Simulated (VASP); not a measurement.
# ZnBr2: band edges, masses and strain, part 3 of 11

Wanted: where the band edges of ZnBr2 lie, how heavy the carriers are and how strain moves the gap. The start is a computed cell from the Materials Project.

VASP 6.6.1, plane waves and PAW; the level of theory is named at each step.

So far, least gap on mesh and path (eV): step 3 (bands on a dense mesh) 3.08.

### 5. Bands with spin-orbit coupling

This step: PBEsol, spin-orbit coupling; plane waves and PAW (Zn, Br) (VASP 6.6.1).

Spin-orbit coupling can split and shift the band edges, more so for heavy elements, so the bands are solved again with spinors.

INCAR reads:

```
SYSTEM = ZnBr2
PREC = Accurate
ENCUT = 400
EDIFF = 1E-06
NELM = 100
ISMEAR = 0
SIGMA = 0.02
LREAL = .FALSE.
ALGO = Normal
GGA = PS
LNONCOLLINEAR = .TRUE.
MAGMOM = 0 0 0 0 0 0 0 0 0
NBANDS = 38
GGA_COMPAT = .FALSE.
LASPH = .TRUE.
LSORBIT = .TRUE.
LORBIT = 11
LWAVE = .FALSE.
LCHARG = .FALSE.
KPAR = 4
ISIF = 2
```

POSCAR reads:

```
ZnBr2
1.0
    3.1604700000     -2.1405320000      0.0000000000
    3.1604700000      2.1405320000      0.0000000000
   -1.2406700000      0.0000000000      6.9558430000
Zn Br
1 2
Direct
    0.0000000000      0.0000000000      0.0000000000
    0.2703384834      0.2703384834      0.7969717345
    0.7296615166      0.7296615166      0.2030282655
```

KPOINTS reads:

```
Automatic mesh
0
Gamma
8 8 4
0 0 0
```

KPOINTS_OPT reads:

```
Line mode
16
Line-mode
Reciprocal
  0.00000000   0.00000000   0.00000000 GAMMA
 -0.50000000  -0.50000000   0.00000000 Y

 -0.50000000  -0.50000000   0.00000000 Y
 -0.52461403  -0.52461403   0.31338310 F

 -0.52461403  -0.52461403   0.31338310 F
 -0.50000000  -0.50000000   0.50000000 L

 -0.50000000  -0.50000000   0.50000000 L
 -0.65026107  -0.34973893   0.50000000 I

 -0.34973893   0.34973893   0.50000000 I1
  0.00000000   0.00000000   0.50000000 Z

  0.00000000   0.00000000   0.50000000 Z
 -0.47538597  -0.47538597   0.68661690 F1

 -0.50000000  -0.50000000   0.00000000 Y
 -0.63167368  -0.36832632   0.00000000 X1

 -0.36832632   0.36832632   0.00000000 X
  0.00000000   0.00000000   0.00000000 GAMMA

  0.00000000   0.00000000   0.00000000 GAMMA
 -0.50000000   0.00000000   0.00000000 N

 -0.50000000   0.00000000   0.50000000 M
  0.00000000   0.00000000   0.00000000 GAMMA
```

Potentials, in the order of the species: Zn and Br (PBE family, release 64).

Launch:

```bash
> mpirun -np 4 vasp_ncl
```

The program printed:

```text
[... set-up lines as in an earlier step ...]
 entering main loop
       N       E                     dE             d eps       ncg     rms          rms(c)
DAV:   1     0.185721622870E+03    0.18572E+03   -0.97452E+03  5928   0.111E+03
DAV:   2     0.161798433419E+02   -0.16954E+03   -0.15993E+03  6550   0.277E+02
DAV:   3    -0.741167582946E+01   -0.23592E+02   -0.23382E+02  6788   0.110E+02
DAV:   4    -0.802883335609E+01   -0.61716E+00   -0.61558E+00  7134   0.198E+01
DAV:   5    -0.803482857940E+01   -0.59952E-02   -0.59939E-02  6968   0.182E+00    0.617E+00
DAV:   6    -0.764200465485E+01    0.39282E+00   -0.69251E-01  8224   0.332E+01    0.461E+00
DAV:   7    -0.761422798603E+01    0.27777E-01   -0.38538E-01  6808   0.449E+00    0.175E+00
DAV:   8    -0.761208933370E+01    0.21387E-02   -0.28992E-02  7452   0.247E+00    0.680E-01
DAV:   9    -0.761142034920E+01    0.66898E-03   -0.26337E-03  7756   0.810E-01    0.227E-01
DAV:  10    -0.761137650938E+01    0.43840E-04   -0.96342E-04  7820   0.562E-01    0.450E-02
DAV:  11    -0.761140759830E+01   -0.31089E-04   -0.36732E-04  7518   0.329E-01    0.330E-02
DAV:  12    -0.761142385339E+01   -0.16255E-04   -0.45944E-05  6454   0.558E-02    0.106E-02
DAV:  13    -0.761142448547E+01   -0.63208E-06   -0.31209E-06  7474   0.324E-02
   1 F= -.76114245E+01 E0= -.76114245E+01  d E =-.181727E-19  mag=     0.0000    -0.0000     0.0000
 Start KPOINTS_OPT (optional k-point list driver)
k-point batch [1-78\160]
       N       E                     dE             ncg
DAV:   1     0.226983356977E+04   -0.47199E+05     5928
DAV:   2    -0.106641729989E+05   -0.12934E+05     6422
DAV:   3    -0.124649426375E+05   -0.18008E+04     6794
DAV:   4    -0.125105175823E+05   -0.45575E+02     6838
DAV:   5    -0.125109496043E+05   -0.43202E+00     6968
DAV:   6    -0.125109563565E+05   -0.67522E-02     6932
DAV:   7    -0.125109565134E+05   -0.15693E-03     7008
DAV:   8    -0.125109565172E+05   -0.37771E-05     5144
DAV:   9    -0.125109565177E+05   -0.48872E-06     4216
[...]
k-point batch [157-160\160]
       N       E                     dE             ncg
DAV:   1     0.341489209723E+05    0.16370E+03      304
DAV:   2     0.334353268534E+05   -0.71359E+03      344
DAV:   3     0.333352692586E+05   -0.10006E+03      356
DAV:   4     0.333327337475E+05   -0.25355E+01      352
DAV:   5     0.333327079664E+05   -0.25781E-01      328
DAV:   6     0.333327074812E+05   -0.48521E-03      360
DAV:   7     0.333327074686E+05   -0.12579E-04      336
DAV:   8     0.333327074683E+05   -0.36067E-06      304
```

It took 1.9 min on 4 MPI ranks of Intel Xeon 6975P-C (Granite Rapids), shared host; peak memory 2.5 GiB.

OUTCAR, selected parts (step 5):

```text
   k-points           NKPTS =     78   k-points in BZ     NKDIM =     78   number of bands    NBANDS=     38

   NELECT =      26.0000    total number of electrons

 E-fermi :  -1.0593

 k-point     1 :       0.0000    0.0000    0.0000
  band No.  band energies     occupation
    ...
     22      -1.5745      1.00000
     23      -1.3481      1.00000
     24      -1.3481      1.00000
     25      -1.2387      1.00000
     26      -1.2387      1.00000
     27       1.8458      0.00000
     28       1.8458      0.00000
     29       3.7219      0.00000
     30       3.7219      0.00000
     31       5.1683      0.00000
    ...

  Total       -0.9707842     -1.7928709     -0.1721381      0.0000000      0.0000000      0.0122811
  in kB      -16.5264712    -30.5215396     -2.9304509      0.0000000      0.0000000      0.2090707
  external PRESSURE =     -16.6594873 kB  Pullay stress =       0.0000000 kB

 POSITION                                       TOTAL-FORCE (eV/Angst)
 -----------------------------------------------------------------------------------
      0.00000      0.00000      0.00000        -0.000000      0.000000      0.000000
      0.72001      0.00000      5.54361        -0.005497      0.000000     -0.000914
      4.36026      0.00000      1.41223         0.005497      0.000000      0.000914
 -----------------------------------------------------------------------------------
    total drift:                               -0.000000      0.000000      0.000000

  FREE ENERGIE OF THE ION-ELECTRON SYSTEM (eV)
  ---------------------------------------------------
  free  energy   TOTEN  =        -7.6114244855 eV

  energy  without entropy=       -7.6114244855  energy(sigma->0) =       -7.61142449

 Spin-Orbit-Coupling matrix elements
 Ion:    1  E_soc:     -0.0077453
 Ion:    2  E_soc:     -0.0565508
 Ion:    3  E_soc:     -0.0565508

 magnetization (x)
# of ion       s       p       d       tot
------------------------------------------
    1        0.000   0.000   0.000   0.000
    2        0.000   0.000   0.000   0.000
    3        0.000   0.000   0.000   0.000
--------------------------------------------------
tot          0.000   0.000   0.000   0.000

 magnetization (y)
# of ion       s       p       d       tot
------------------------------------------
    1        0.000  -0.000   0.000   0.000
    2       -0.000   0.000   0.000   0.000
    3       -0.000   0.000   0.000   0.000
--------------------------------------------------
tot         -0.000   0.000   0.000   0.000

 magnetization (z)
# of ion       s       p       d       tot
------------------------------------------
    1        0.000   0.000   0.000   0.000
    2        0.000   0.000   0.000   0.000
    3        0.000   0.000   0.000   0.000
--------------------------------------------------
tot          0.000   0.000   0.000   0.000

[... 7 parts as in an earlier step ...]

[... 9 further parts left out ...]
```

LASPH is switched on together with spin-orbit coupling, so the change from the scalar run holds both.

This step gave:

```
SCF cycles                        : 13
bands                             : 38
free energy (TOTEN)               : -7.611 eV
Fermi energy                      : -1.059 eV
pressure                          : -1.666 GPa
least gap on mesh and path        : 3.025 eV
least direct gap on mesh and path : 3.084 eV
```

The spin moment in the PAW sphere vanishes on all atoms.

On-site spin-orbit energy by atom:

```tsv
atom	on-site spin-orbit energy (eV)
Zn1	-0.0077
Br2	-0.0566
Br3	-0.0566
```

The electronic bands at the labelled points (eV, zero at the valence-band top; v1 is the highest filled band, c1 the lowest empty one):

```tsv
point	v4	v3	v2	v1	c1	c2	c3	c4
Γ	-0.17	-0.17	-0.06	-0.06	3.03	3.03	4.90	4.90
0.53 of the way	-0.58	-0.58	-0.25	-0.25	4.03	4.03	5.54	5.54
Y	-0.72	-0.72	-0.27	-0.27	3.23	3.23	5.49	5.49
0.47 of the way	-0.73	-0.73	-0.30	-0.30	3.27	3.27	5.56	5.56
F	-0.77	-0.77	-0.40	-0.40	3.37	3.37	5.75	5.75
0.47 of the way	-0.79	-0.79	-0.43	-0.43	3.40	3.40	5.82	5.82
L	-0.80	-0.80	-0.45	-0.45	3.42	3.42	5.85	5.85
0.47 of the way	-0.70	-0.70	-0.40	-0.40	3.68	3.68	6.32	6.32
I	-0.54	-0.54	-0.38	-0.38	4.22	4.22	7.30	7.30
jump to I1	-0.54	-0.54	-0.38	-0.38	4.22	4.22	7.30	7.30
0.47 of the way	-0.59	-0.59	-0.29	-0.29	4.46	4.46	6.98	6.98
Z	-0.24	-0.24	-0.14	-0.14	3.63	3.63	4.93	4.93
0.47 of the way	-0.63	-0.63	-0.38	-0.38	4.21	4.21	5.94	5.94
F1	-0.77	-0.77	-0.40	-0.40	3.37	3.37	5.75	5.75
jump to Y	-0.72	-0.72	-0.27	-0.27	3.23	3.23	5.49	5.49
0.47 of the way	-0.73	-0.73	-0.28	-0.28	3.45	3.45	5.87	5.87
X1	-0.66	-0.66	-0.41	-0.41	4.01	4.01	6.95	6.95
jump to X	-0.66	-0.66	-0.41	-0.41	4.01	4.01	6.95	6.95
0.47 of the way	-0.79	-0.79	-0.20	-0.20	4.55	4.55	6.79	6.79
Γ	-0.17	-0.17	-0.06	-0.06	3.03	3.03	4.90	4.90
0.47 of the way	-0.36	-0.36	-0.06	-0.06	4.04	4.04	5.82	5.82
N	-0.65	-0.65	-0.07	-0.07	3.80	3.80	6.32	6.32
jump to M	-0.48	-0.48	0.00	0.00	3.55	3.55	5.95	5.95
0.47 of the way	-0.37	-0.37	-0.04	-0.04	4.11	4.11	5.68	5.68
Γ	-0.17	-0.17	-0.06	-0.06	3.03	3.03	4.90	4.90
```

Of the projections kept (Zn, Br), the largest for each band there; the rest of the weight can lie on other orbitals:

```tsv
point	v4	v3	v2	v1	c1	c2	c3	c4
Γ	Br 0.86	Br 0.86	Br 0.99	Br 0.99	Zn 0.51	Zn 0.51	Zn 0.63	Zn 0.63
Y	Br 0.89	Br 0.89	Br 0.88	Br 0.88	Zn 0.59	Zn 0.59	Zn 0.50	Zn 0.50
F	Br 0.89	Br 0.89	Br 0.88	Br 0.88	Zn 0.58	Zn 0.58	Zn 0.50	Zn 0.50
L	Br 0.89	Br 0.89	Br 0.88	Br 0.88	Zn 0.58	Zn 0.58	Zn 0.51	Zn 0.51
I	Br 0.94	Br 0.94	Br 0.89	Br 0.89	Zn 0.52	Zn 0.52	Br 0.52	Br 0.52
I1	Br 0.94	Br 0.94	Br 0.89	Br 0.89	Zn 0.52	Zn 0.52	Br 0.52	Br 0.52
```

### 6. Effective masses with spin-orbit coupling

The masses are taken again with the coupling, at the edges of the step before.

Edit INCAR of step 5 so:

```diff
@@ -3,3 +3,3 @@
 ENCUT = 400
-EDIFF = 1E-06
+EDIFF = 1E-08
 NELM = 100
@@ -20,2 +20 @@
 KPAR = 4
-ISIF = 2
```

POSCAR is that of step 5.

KPOINTS is that of step 5.

KPOINTS_OPT reads:

```
points round the band edges
26
Reciprocal
  0.5000000000   0.0000000000   0.5000000000 1
  0.0000000000   0.0000000000   0.0000000000 1
  0.4959759646  -0.0040240354   0.5015796701 1
  0.5040240354   0.0040240354   0.4984203299 1
  0.5027254100  -0.0027254100   0.5000000000 1
  0.4972745900   0.0027254100   0.5000000000 1
  0.5000000000   0.0000000000   0.4911435456 1
  0.5000000000   0.0000000000   0.5088564544 1
  0.4849098673  -0.0150901327   0.5059237629 1
  0.5150901327   0.0150901327   0.4940762371 1
  0.5102202875  -0.0102202875   0.5000000000 1
  0.4897797125   0.0102202875   0.5000000000 1
  0.5000000000   0.0000000000   0.4667882961 1
  0.5000000000   0.0000000000   0.5332117039 1
 -0.0040240354  -0.0040240354   0.0015796701 1
  0.0040240354   0.0040240354  -0.0015796701 1
  0.0027254100  -0.0027254100   0.0000000000 1
 -0.0027254100   0.0027254100   0.0000000000 1
  0.0000000000   0.0000000000  -0.0088564544 1
  0.0000000000   0.0000000000   0.0088564544 1
 -0.0150901327  -0.0150901327   0.0059237629 1
  0.0150901327   0.0150901327  -0.0059237629 1
  0.0102202875  -0.0102202875   0.0000000000 1
 -0.0102202875   0.0102202875   0.0000000000 1
  0.0000000000   0.0000000000  -0.0332117039 1
  0.0000000000   0.0000000000   0.0332117039 1
```

Launch:

```bash
> mpirun -np 4 vasp_ncl
```

The program printed:

```text
[... set-up lines as in an earlier step ...]
 entering main loop
       N       E                     dE             d eps       ncg     rms          rms(c)
[... 12 cycles as in an earlier step ...]
DAV:  13    -0.761142448768E+01   -0.63430E-06   -0.31430E-06  7970   0.324E-02    0.351E-03
DAV:  14    -0.761142505591E+01   -0.56822E-06   -0.22065E-06  6794   0.117E-02    0.304E-03
DAV:  15    -0.761142509853E+01   -0.42626E-07   -0.31250E-07  7098   0.946E-03    0.134E-03
DAV:  16    -0.761142524939E+01   -0.15086E-06   -0.25069E-07  6254   0.468E-03    0.672E-04
DAV:  17    -0.761142528291E+01   -0.33517E-07   -0.70242E-08  6672   0.183E-03    0.367E-04
DAV:  18    -0.761142528692E+01   -0.40104E-08   -0.17697E-09  5014   0.416E-04
   1 F= -.76114253E+01 E0= -.76114253E+01  d E =-.216145E-19  mag=    -0.0000     0.0000    -0.0000
 Start KPOINTS_OPT (optional k-point list driver)
k-point batch [1-26\26]
       N       E                     dE             ncg
DAV:   1     0.160567203422E+04   -0.79120E+04     1976
DAV:   2    -0.285828087722E+04   -0.44640E+04     2204
DAV:   3    -0.346615826220E+04   -0.60788E+03     2280
DAV:   4    -0.348154730988E+04   -0.15389E+02     2286
DAV:   5    -0.348170727577E+04   -0.15997E+00     2280
DAV:   6    -0.348171003291E+04   -0.27571E-02     2268
DAV:   7    -0.348171010360E+04   -0.70691E-04     2366
DAV:   8    -0.348171010572E+04   -0.21130E-05     2324
DAV:   9    -0.348171010579E+04   -0.71268E-07     2294
DAV:  10    -0.348171010579E+04   -0.25570E-08     1492
```

Run time: 86 s. Hardware: 4 MPI ranks; peak memory 2.5 GiB.

OUTCAR, selected parts (step 6):

```text
   NELECT =      26.0000    total number of electrons

 E-fermi :  -1.0599

 k-point     1 :       0.0000    0.0000    0.0000
  band No.  band energies     occupation
    ...
     22      -1.5749      1.00000
     23      -1.3485      1.00000
     24      -1.3485      1.00000
     25      -1.2390      1.00000
     26      -1.2390      1.00000
     27       1.8454      0.00000
     28       1.8454      0.00000
     29       3.7218      0.00000
     30       3.7218      0.00000
     31       5.1680      0.00000
    ...

  Total       -0.9660647     -1.7879469     -0.1667444      0.0000000      0.0000000      0.0124528
  in kB      -16.4461260    -30.4377144     -2.8386288      0.0000000      0.0000000      0.2119942
  external PRESSURE =     -16.5741564 kB  Pullay stress =       0.0000000 kB

 POSITION                                       TOTAL-FORCE (eV/Angst)
 -----------------------------------------------------------------------------------
      0.00000      0.00000      0.00000         0.000000      0.000000      0.000000
      0.72001      0.00000      5.54361        -0.005171      0.000000     -0.001345
      4.36026      0.00000      1.41223         0.005171      0.000000      0.001345
 -----------------------------------------------------------------------------------
    total drift:                               -0.000000      0.000000      0.000000

  FREE ENERGIE OF THE ION-ELECTRON SYSTEM (eV)
  ---------------------------------------------------
  free  energy   TOTEN  =        -7.6114252869 eV

  energy  without entropy=       -7.6114252869  energy(sigma->0) =       -7.61142529

 Spin-Orbit-Coupling matrix elements
 Ion:    1  E_soc:     -0.0077455
 Ion:    2  E_soc:     -0.0565475
 Ion:    3  E_soc:     -0.0565475

 magnetization (y)
# of ion       s       p       d       tot
------------------------------------------
    1        0.000   0.000   0.000   0.000
    2        0.000   0.000   0.000   0.000
    3        0.000   0.000   0.000   0.000
--------------------------------------------------
tot          0.000   0.000   0.000   0.000

[... 10 parts as in an earlier step ...]

[... 9 further parts left out ...]
```

Numbers from this step:

```
SCF cycles   : 18
Fermi energy : -1.060 eV
pressure     : -1.657 GPa
```

The spin moment in the PAW sphere vanishes on all atoms.

On-site spin-orbit energy by atom:

```tsv
atom	on-site spin-orbit energy (eV)
Zn1	-0.0077
Br2	-0.0565
Br3	-0.0565
```

Central differences; holes have negative curvature. Effective masses along the Cartesian axes:

```tsv
edge	band from the gap	direction	step (Å⁻¹)	mass (electron masses)
VBM	-1	x	0.008	-0.7301
VBM	-2	x	0.008	-0.7301
VBM	-1	y	0.008	-2.372
VBM	-2	y	0.008	-2.372
VBM	-1	z	0.008	-3.516
VBM	-2	z	0.008	-3.516
VBM	-1	x	0.03	-0.727
VBM	-2	x	0.03	-0.727
VBM	-1	y	0.03	-2.333
VBM	-2	y	0.03	-2.333
VBM	-1	z	0.03	-3.421
VBM	-2	z	0.03	-3.421
CBM	1	x	0.008	0.2878
CBM	2	x	0.008	0.2878
CBM	1	y	0.008	0.3136
CBM	2	y	0.008	0.3136
CBM	1	z	0.008	0.5145
CBM	2	z	0.008	0.5145
CBM	1	x	0.03	0.289
CBM	2	x	0.03	0.289
CBM	1	y	0.03	0.3147
CBM	2	y	0.03	0.3147
CBM	1	z	0.03	0.5166
CBM	2	z	0.03	0.5166
```

[end of part 3 of 11]

[Lines on the potential files, build, host, timing and source positions are cut from VASP's logs without a mark.]

[Logs are printed without paths, hosts, clocks, repeated set-up lines and the standing remarks that a program may print on its own settings, such as how far it seeks lower states.]

[Hosts, paths, dates, database ids (printed as entryN), source tags and the programs' standing remarks are cut or masked in the printed files.]

[In band tables of VASP the shares of atoms and orbitals are scaled to a sum of 1 inside the atoms' spheres.]
